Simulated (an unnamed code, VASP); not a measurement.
# Cross-check of ZrS2 between VASP and the unnamed code, part 2 of 2

Aim: how closely do two programs agree when they are given the same cell, functional and k mesh?

VASP 6.6.1 and the unnamed code.

So far. Step 3 (VASP: band structure, PBE): The run ends at a pressure of 2.58 GPa, with forces up to 0.0068 eV/Å.

## (4) Comparison

Known differences besides the PAW data sets themselves: the cutoff is 420 eV in the unnamed code and 370 eV in VASP. Total energies have different zeros and are not compared.

Compared:

```
                     quantity  unnamed  VASP  difference
gap over the path points (eV)   0.767  0.768      -0.002
```

Levels at points of the path, from each program's valence-band top (eV; 4 filled, then empty):

```
k (reciprocal lattice)                                 unnamed                                    VASP
     0.000 0.000 0.000  -2.81 -0.11 -0.11 -0.01 1.53 1.53 2.21  -2.81 -0.11 -0.11 -0.01 1.54 1.54 2.21
     0.136 0.000 0.000  -2.70 -1.22 -0.58 -0.05 1.58 2.08 2.44  -2.70 -1.22 -0.58 -0.05 1.58 2.08 2.44
     0.318 0.000 0.000  -2.90 -2.50 -1.21 -1.03 1.18 2.94 3.24  -2.90 -2.50 -1.21 -1.03 1.18 2.94 3.24
     0.500 0.000 0.000  -2.61 -2.53 -1.97 -1.27 0.98 3.33 3.67  -2.61 -2.53 -1.97 -1.27 0.98 3.33 3.68
     0.470 0.061 0.000  -2.59 -2.38 -1.91 -1.46 1.14 3.30 3.63  -2.59 -2.38 -1.91 -1.46 1.14 3.31 3.63
     0.409 0.182 0.000  -2.50 -2.33 -2.23 -1.60 1.86 3.21 3.32  -2.50 -2.33 -2.23 -1.60 1.86 3.21 3.33
     0.348 0.303 0.000  -3.35 -2.19 -2.18 -1.50 2.24 3.16 3.20  -3.35 -2.19 -2.18 -1.50 2.25 3.16 3.20
     0.303 0.303 0.000  -3.24 -2.22 -2.20 -1.49 2.23 3.10 3.24  -3.24 -2.22 -2.20 -1.49 2.23 3.10 3.25
     0.182 0.182 0.000  -3.19 -2.35 -1.90 -0.76 1.81 2.47 3.44  -3.19 -2.35 -1.90 -0.76 1.81 2.47 3.45
     0.061 0.061 0.000  -2.75 -0.82 -0.47 -0.01 1.74 1.77 2.35  -2.75 -0.82 -0.47 -0.01 1.74 1.77 2.35
```

At this near-relaxed geometry the largest component of a force difference is 6 meV/Å. Among the levels compared (up to four filled and three empty ones at each point), filled levels agree within 1 meV and empty ones within 4 meV.

## (5) VASP: single point, PBE

With cell and atoms fixed, the geometry can't cause a difference; cores, projectors, grids and the points listed under the comparison can. The cell compared in this pair holds 69.45 Å³, against 66.76 Å³ for the pair before.

INCAR

```
SYSTEM = ZrS2
PREC = Accurate
ENCUT = 370
EDIFF = 1E-08
NELM = 100
ISMEAR = 0
SIGMA = 0.01
LREAL = .FALSE.
ALGO = Normal
GGA = PE
NBANDS = 18
LASPH = .TRUE.
LORBIT = 11
LWAVE = .TRUE.
LCHARG = .FALSE.
KPAR = 8
```

POSCAR

```
ZrS2
1.0
    3.7025990214      0.0000000000      0.0000000000
   -1.8512995107      3.2065448125      0.0000000000
    0.0000000000      0.0000000000      5.8500000000
Zr S
1 2
Direct
    0.0000000000      0.0000000000      0.0000000000
    0.6666666667      0.3333333333      0.7494213468
    0.3333333333      0.6666666667      0.2505786532
```

KPOINTS

```
Automatic mesh
0
Gamma
6 6 4
0 0 0
```

The projector-augmented-wave data sets are Zr_sv_GW and S_GW (PBE family, release 64).

Run with:

```sh
> mpirun -np 8 vasp_std
```

Numbers of over 12 decimals in the logs are rounded to 6 here.

The log of the run:

```text
[banner, memory and clock lines left out]
running    8 mpi-ranks, on    1 nodes
[...]
[... a notice as in an earlier step ...]

 LDA part: xc-table for (Slater+PW92), standard interpolation
 POSCAR, INCAR and KPOINTS ok, starting setup
[...]
entering main loop
       N       E                     dE             d eps       ncg     rms          rms(c)
DAV:   1     0.135440762157E+03    0.13544E+03   -0.96962E+03   864   0.939E+02
DAV:   2    -0.151326107428E+02   -0.15057E+03   -0.14620E+03  1270   0.278E+02
DAV:   3    -0.264760219254E+02   -0.11343E+02   -0.11310E+02  1192   0.754E+01
DAV:   4    -0.268419743870E+02   -0.36595E+00   -0.36578E+00  1468   0.151E+01
[...]
DAV:  15    -0.231248949876E+02   -0.84535E-08   -0.39191E-07  1204   0.410E-03    0.245E-04
DAV:  16    -0.231248950258E+02   -0.38170E-07   -0.19789E-08  1120   0.100E-03    0.773E-05
DAV:  17    -0.231248950306E+02   -0.48740E-08   -0.73009E-09   594   0.538E-04
   1 F= -.23124895E+02 E0= -.23124895E+02  d E =-.172406E-36
 writing wavefunctions
```

From OUTCAR (step 5):

```text
  Total       -0.7320515     -0.7320515     -0.2821103      0.0000000      0.0000000      0.0000000
  in kB      -16.8869931    -16.8869931     -6.5077322      0.0000000      0.0000000      0.0000000
  external PRESSURE =     -13.4272395 kB  Pullay stress =       0.0000000 kB

 POSITION                                       TOTAL-FORCE (eV/Angst)
 -----------------------------------------------------------------------------------
      0.00000      0.00000      0.00000         0.000000      0.000000      0.000000
      1.85130      1.06885      4.38411        -0.000000      0.000000      0.372191
     -0.00000      2.13770      1.46589         0.000000      0.000000     -0.372191
 -----------------------------------------------------------------------------------
    total drift:                               -0.000000      0.000000      0.000000

  FREE ENERGIE OF THE ION-ELECTRON SYSTEM (eV)
  ---------------------------------------------------
  free  energy   TOTEN  =       -23.1248950306 eV

  energy  without entropy=      -23.1248950306  energy(sigma->0) =      -23.12489503

[... 1 part as in an earlier step ...]

[... 2 further parts left out ...]
[key lines of the parts left out:]
E-fermi :   4.6491
```

The run ends at a pressure of -1.34 GPa, with forces up to 0.37 eV/Å.

## (6) the unnamed code: single point, PBE

The same cell, functional, mesh and smearing now go to the unnamed code, which takes its cutoff from its data sets.

input.yaml

```yaml
crystal:
  lattice:
    - [3.7025990214, 0.0, 0.0]
    - [-1.8512995107, 3.2065448125, 0.0]
    - [0.0, 0.0, 5.85]
  atoms:
    - { symbol: Zr, position: [0.0, 0.0, 0.0] }
    - { symbol: S, position: [0.6666666667, 0.3333333333, 0.7494213468] }
    - { symbol: S, position: [0.3333333333, 0.6666666667, 0.2505786532] }
hamiltonian:
  xc: pbe
  pseudopotentials: { kind: paw }
kpoints:
  mp_grid: { grid: [6, 6, 4] }
scf:
  occupations: { method: gaussian, width: 0.01 }
  n_extra_bands: 4
output:
  forces: true
  stress: true
  eigenvalues: true
```

Run with:

```sh
> dft run input.yaml --threads 2 --pin off --max-ram 4608MiB --backend cpu --events-out ev --progress --plain --runs-dir out
```

The log of the run:

```text
[...]
Crystal: 3 atoms, lattice volume = 69.454 Å³
Basis set: ecut = 420 eV, 1387 PW (Γ), exchange–correlation on 50×50×80 points (8 copies of the dense FFT grid, shifted against one another)
Bands: 16, of which v1, the nominal top of the filled ones, is band 12 counted from 1 (11 counted from 0)
Symmetry: 12 space group operations
[...]
k-points: 24 of 144
[...]
P = ⅓ Tr σ = -1.2919 GPa (-12.919 kbar)
--- Band table (eV; the first three rows and the last of 24) ---
  k-point 0: bands = [... 8 lower, 4.1388, 6.7424, 6.7424, 6.9680, 8.3958, 8.3958, 9.1317, 11.5581]
  k-point 1: bands = [... 8 lower, 4.1627, 6.0951, 6.6602, 6.6602, 8.3760, 8.3760, 9.3465, 11.7603]
  k-point 2: bands = [... 8 lower, 4.1875, 5.0860, 6.5801, 6.5801, 8.3557, 8.3557, 9.4422, 11.9779]
  k-point 23: bands = [... 8 lower, 3.8797, 4.8367, 5.1153, 5.1153, 9.1229, 9.6272, 9.6272, 12.3013]
[key lines of the parts left out:]
SCF converged after 6 iterations
Free energy (F): -5992.597964 eV
Fermi energy:    7.369910 eV
```

Run time: 1.6 s. Hardware: 2 threads of Arm Neoverse N1, shared host; peak memory 0.31 GiB.

The run ends at a pressure of -1.29 GPa, with forces up to 0.38 eV/Å.

## (7) Side by side

Compared:

```
              quantity  unnamed  VASP  difference
gap on the k mesh (eV)   0.804  0.806      -0.002
```

Forces (eV/Å; atoms numbered as in POSCAR):

```
atom       unnamed x, y, z          VASP x, y, z
 Zr1   0.000, 0.000, 0.000   0.000, 0.000, 0.000
  S2   0.000, 0.000, 0.377   0.000, 0.000, 0.372
  S3  0.000, 0.000, -0.377  0.000, 0.000, -0.372
```

The forces differ by 2.2 meV/Å r.m.s., which is 1.3 % of the r.m.s. force of 0.18 eV/Å (both taken over all components).

## (8) Outcome

```yaml
difference_in_gap_over_the_path_points_band_structure_pbe: -0.0018 eV
r_m_s_force_difference_single_point_pbe: 2.2 meV/Å
```

**Reading.** The r.m.s. force difference is 2.2 meV/Å (single point, PBE), within the 12 meV/Å picked in this series as the mark of a large difference. 1 further run on this material is not shown. Differences of this kind measure data sets and numerical settings, not the functional's error against experiment.

[Lines on the potential files, build, host, timing and source positions are cut from VASP's logs without a mark.]

[Logs are printed without paths, hosts, clocks, repeated set-up lines and the standing remarks that a program may print on its own settings, such as how far it seeks lower states.]

[Hosts, paths, dates, database ids (printed as entryN), source tags and the programs' standing remarks are cut or masked in the printed files.]
